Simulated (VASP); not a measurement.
**RbMgF3: NMR shieldings**

Wanted: the shieldings and field gradients at the nuclei of RbMgF3. The cell has space group Pm-3m, a computed entry that need not be the common form of this compound. The start is a computed cell from the Materials Project.

Calculated with VASP 6.6.1; LDA; plane waves and PAW (Rb_sv, Mg, F), in the first sound run; inputs show where later runs differ.

Report form: the programs' logs are mostly left out.

## 1. Set-up

It takes space group Pm-3m (No. 221, cubic). The conventional cell has a = 4.057 Å, b = 4.057 Å, c = 4.057 Å, α = 90.00°, β = 90.00°, γ = 90.00°. Nearest to Rb lie 12 F at 2.87 Å. Nearest to Mg lie 6 F at 2.03 Å. Nearest to F lie 2 Mg at 2.03 Å and 4 Rb at 2.87 Å. Farther neighbours and most contacts between anions are not listed.

As a file:

```cif
data_structure
_symmetry_space_group_name_H-M 'Pm-3m'
_symmetry_Int_Tables_number 221
_cell_length_a 4.0569
_cell_length_b 4.0569
_cell_length_c 4.0569
_cell_angle_alpha 90.000
_cell_angle_beta 90.000
_cell_angle_gamma 90.000
_cell_volume 66.77
loop_
_atom_site_label
_atom_site_type_symbol
_atom_site_symmetry_multiplicity
_atom_site_Wyckoff_symbol
_atom_site_fract_x
_atom_site_fract_y
_atom_site_fract_z
_atom_site_occupancy
Rb1 Rb 1 a 0.00000 0.00000 0.00000 1
Mg1 Mg 1 b 0.50000 0.50000 0.50000 1
F1 F 3 c 0.50000 0.50000 0.00000 1
```

## 2. Ground state

The next steps need an insulator, so the gap is checked first.

INCAR reads:

```
SYSTEM = RbMgF3
PREC = Accurate
ENCUT = 520
EDIFF = 1E-07
NELM = 100
ISMEAR = 0
SIGMA = 0.01
LREAL = .FALSE.
ALGO = Normal
GGA = CA
NBANDS = 22
LORBIT = 11
LWAVE = .FALSE.
LCHARG = .FALSE.
KPAR = 2
```

POSCAR reads:

```
RbMgF3
1.0
    4.0569340000      0.0000000000      0.0000000000
    0.0000000000      4.0569340000      0.0000000000
    0.0000000000      0.0000000000      4.0569340000
Rb Mg F
1 1 3
Direct
    0.0000000000      0.0000000000      0.0000000000
    0.5000000000      0.5000000000      0.5000000000
    0.5000000000      0.5000000000      0.0000000000
    0.5000000000      0.0000000000      0.5000000000
    0.0000000000      0.5000000000      0.5000000000
```

KPOINTS reads:

```
Automatic mesh
0
Gamma
5 5 5
0 0 0
```

Potentials, in the order of the species: Rb_sv, Mg and F (PBE family, release 64).

The run is started by

```console
mpirun -np 2 vasp_std
```

Wall time 12 s (2 MPI ranks of AMD EPYC 7R43, shared host); peak memory 0.22 GiB; 23 s of CPU time.

The gap is read on the k-mesh alone, so it is an upper bound where the band edges lie off the mesh. The PAW data sets were made with PBE, though LDA sets exist; this is a small mismatch.

A gap read on the k-mesh alone can miss the band edges.

Numbers from this step:

* free energy (TOTEN): -26.83 eV
* Fermi energy: -1.913 eV
* pressure: -4.428 GPa
* gap on the k-mesh: 7.074 eV
* least direct gap on the k-mesh: 7.178 eV

The cell has a gap of 7.07 eV on this mesh and a pressure of -4.4 GPa, which holds the misfit of the given cell and coordinates with this functional, and any error of cutoff, mesh and data sets. Spin-orbit coupling is left out, which can shift or reorder these edges.

## 3. Shielding tensors

This step: chemical shifts by linear response (GIPAW), LDA; plane waves and PAW (Rb_sv, Mg, F) (VASP 6.6.1).

LCHIMAG computes the induced currents by linear response. It needs tightly converged orbitals and a cutoff well above the default; LEFG adds the field gradients at no cost.

INCAR reads:

```
SYSTEM = RbMgF3
PREC = Accurate
ENCUT = 560
EDIFF = 1E-09
NELM = 100
ISMEAR = 0
SIGMA = 0.01
LREAL = .FALSE.
ALGO = Normal
GGA = CA
NBANDS = 22
LWAVE = .FALSE.
LCHARG = .FALSE.
KPAR = 2
LCHIMAG = .TRUE.
LEFG = .TRUE.
DQ = 0.001
ICHIBARE = 1
LNMR_SYM_RED = .TRUE.
```

POSCAR is that of step 2.

KPOINTS reads:

```
Automatic mesh
0
Gamma
6 6 6
0 0 0
```

The projector-augmented-wave data sets are Rb_sv, Mg and F (LDA family, release 64).

The run is started by

```console
mpirun -np 2 vasp_std
```

Elapsed: 10 min, on 2 MPI ranks; peak memory 0.52 GiB; 20 min of CPU time.

This step gave:

* Fermi energy: -1.855 eV
* pressure: -4.939 GPa
* gap on the k-mesh: 6.993 eV
* least direct gap on the k-mesh: 7.159 eV

Valence and core; the G = 0 term is that of a spherical sample. NMR shielding, by row:

```
atom  isotropic shielding (ppm)  span (ppm)  skew  isotropic shielding without the G = 0 term (ppm)
 Rb1                       3027           0     -                                              3017
 Mg2                      572.2           0     -                                             561.5
  F3                      304.2       17.98    -1                                             293.6
  F4                      304.2       17.98    -1                                             293.6
  F5                      304.2       17.98    -1                                             293.6
```

Ordered as |Vzz| ≥ |Vxx| ≥ |Vyy|, the program's way. Electric field gradients, by row:

| atom | Vxx (V/Å²) | Vyy (V/Å²) | Vzz (V/Å²) | asymmetry |
| --- | --- | --- | --- | --- |
| Rb1 | 0 | 0 | 0 | - |
| Mg2 | 0 | 0 | 0 | - |
| F3 | -27.8 | -27.8 | 55.59 | 0 |
| F4 | -27.8 | -27.8 | 55.59 | 0 |
| F5 | -27.8 | -27.8 | 55.59 | 0 |

## 4. Outcome

```
Rb, isotropic shielding : 3027.3 ppm
Mg, isotropic shielding : 572.2 ppm
F, isotropic shielding  : 304.2 ppm
```

In words: At LDA the isotropic shieldings are Rb 3027.3 ppm; Mg 572.2 ppm; F 304.2 ppm. The widest tensor is that of F3, with a span (largest less smallest principal value) of 18.0 ppm. The largest field gradient is Vzz = 55.6 V/Å² at F3. Shifts were not obtained, since a shift is the shielding of a reference compound, computed alike, less these values. The G = 0 term is the part set by the sample's shape, taken here for a sphere. Spin-orbit effects on the shifts of and near heavy atoms are left out. No finer mesh was run, so convergence in it isn't shown. VASP's guide advises NLSPLINE for shieldings, which this input doesn't set; the effect wasn't tested. The cell has space group Pm-3m, a computed entry that need not be the common form of this compound. The given cell is kept, although it stands at -4.9 GPa at LDA and ENCUT = 560 eV, which holds the mismatch of the given cell with this functional, any error of the entry itself and any basis-set error.

[Lines on the potential files, build, host, timing and source positions are cut from VASP's logs without a mark.]

[Logs are printed without paths, hosts, clocks, repeated set-up lines and the standing remarks that a program may print on its own settings, such as how far it seeks lower states.]

[Hosts, paths, dates, database ids (printed as entryN), source tags and the programs' standing remarks are cut or masked in the printed files.]
